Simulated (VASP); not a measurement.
# Settings for TiOs: energy along a vibration (SMASS = -2)

TiOs, atoms displaced along the mode, 2 atoms in the cell. PBEsol, energy along a line of displacements; PAW potentials Os, Ti_sv (PBE set). VASP 6.6.1.

Wanted: harmonic frequency within 1 %.

Mode: optical mode at Gamma along [111].

POSCAR of the starting run:
```
TiOs
1.0
    3.0800000000      0.0000000000      0.0000000000
    0.0000000000      3.0800000000      0.0000000000
    0.0000000000      0.0000000000      3.0800000000
Os Ti
1 1
Direct
   -0.0030148168     -0.0030148168     -0.0030148168
    0.5119812941      0.5119812941      0.5119812941

    0.0023214089   0.0023214089   0.0023214089
   -0.0092255964  -0.0092255964  -0.0092255964
```

The series start from k mesh: 6 × 6 × 6; Cutoff (eV): 360; Step along the mode (Å): 0.02; Electronic threshold (eV): 1e-7; Smearing width (eV): 0.15; Precision and projection: Accurate, reciprocal space. Each series keeps the choices made before it, and each single choice may use up half of a tolerance.

## k mesh

| k mesh | Harmonic frequency (THz) | Time (s) |
|---|---|---|
| 3 × 3 × 3 | 1.732 | 13 |
| 4 × 4 × 4 | 6.598 | 20 |
| 5 × 5 × 5 | 7.195 | 27 |
| 6 × 6 × 6 | 6.28 | 40 |
| 8 × 8 × 8 | 6.647 | 86 |
| 10 × 10 × 10 | 6.785 | 157 |
| 12 × 12 × 12 (reference) | 6.653 | 270 |

## Cutoff (eV)

| Cutoff (eV) | Harmonic frequency (THz) | Time (s) |
|---|---|---|
| 200 | 5.71 | 82 |
| 240 | 6.598 | 96 |
| 280 | 6.6 | 209 |
| 320 | 6.633 | 234 |
| 360 | 6.653 | 270 |
| 420 (reference) | 6.655 | 316 |

## Electronic threshold (eV)

| Electronic threshold (eV) | Harmonic frequency (THz) | Time (s) |
|---|---|---|
| 0.001 | 6.681 | 160 |
| 0.0001 | 6.689 | 216 |
| 1e-5 | 6.689 | 228 |
| 1e-6 | 6.688 | 280 |
| 1e-7 | 6.688 | 340 |
| 1e-8 (reference) | 6.688 | 390 |

## Smearing width (eV)

| Smearing width (eV) | Harmonic frequency (THz) | Time (s) |
|---|---|---|
| 0.4 | 6.689 | 213 |
| 0.3 | 6.671 | 202 |
| 0.2 | 6.673 | 189 |
| 0.15 | 6.681 | 160 |
| 0.1 (reference) | 6.69 | 162 |

These runs use the 12 × 12 × 12 mesh.

## Precision and projection

| Precision and projection | Harmonic frequency (THz) | Time (s) |
|---|---|---|
| Accurate, reciprocal space | 6.689 | 213 |
| Normal, reciprocal space | 6.686 | 80 |
| Normal, Auto | 6.673 | 130 |

## Question

The rows run from the loosest to the tightest (no order: precision and projection). For each series: choose the loosest value from which every tighter one stays within half of the tolerance; where there is no order, keep the first row unless others stay within half of the tolerance and take at least 30 % less time, and then take the fastest.

## Answer

- k mesh: 12 × 12 × 12, the tightest run, since the next looser one is off by more than half of the tolerance (convergence isn't shown beyond it)
- Cutoff (eV): 320
- Electronic threshold (eV): 0.001
- Smearing width (eV): 0.4
- Precision and projection: Normal, reciprocal space

Also changed on the way: Step along the mode (Å): 0.08.

A joint check of all choices isn't shown.

## The input

INCAR:
```
SYSTEM = TiOs
GGA = PS
PREC = Normal
ENCUT = 320
EDIFF = 0.001
ALGO = Normal
LREAL = .FALSE.
LASPH = .TRUE.
ISMEAR = 1
SIGMA = 0.4
ISYM = 0
LWAVE = .FALSE.
LCHARG = .FALSE.
IBRION = 0
SMASS = -2
POTIM = 1
NSW = 9
NELMIN = 4
KPAR = 2
```

KPOINTS:
```
Automatic mesh
0
Gamma
  12 12 12
  0 0 0
```

POSCAR:
```
TiOs
1.0
    3.0800000000      0.0000000000      0.0000000000
    0.0000000000      3.0800000000      0.0000000000
    0.0000000000      0.0000000000      3.0800000000
Os Ti
1 1
Direct
   -0.0120592673     -0.0120592673     -0.0120592673
    0.5479251763      0.5479251763      0.5479251763

    0.0092856358   0.0092856358   0.0092856358
   -0.0369023857  -0.0369023857  -0.0369023857
```

Commands:
```
cat potpaw_PBE.64/Os/POTCAR potpaw_PBE.64/Ti_sv/POTCAR > POTCAR
mpirun -np 2 vasp_std > vasp.out
```

Limits: NELMIN = 4 forces that many electronic steps, so a loose EDIFF looks better here than it is.

The chosen input took VASP 6.6.1 80 s on 2 cores (Intel Xeon Platinum 8259CL @ 2.50GHz (Skylake/Cascade Lake)), a shared host.

## An input that fails: electronic threshold far too loose

It runs to its end, but against the unchanged starting input it is off by 2.1 % in the harmonic frequency.

Changes against the starting input:
```
- EDIFF = 1e-07
- NELMIN = 4
+ EDIFF = 0.1
```
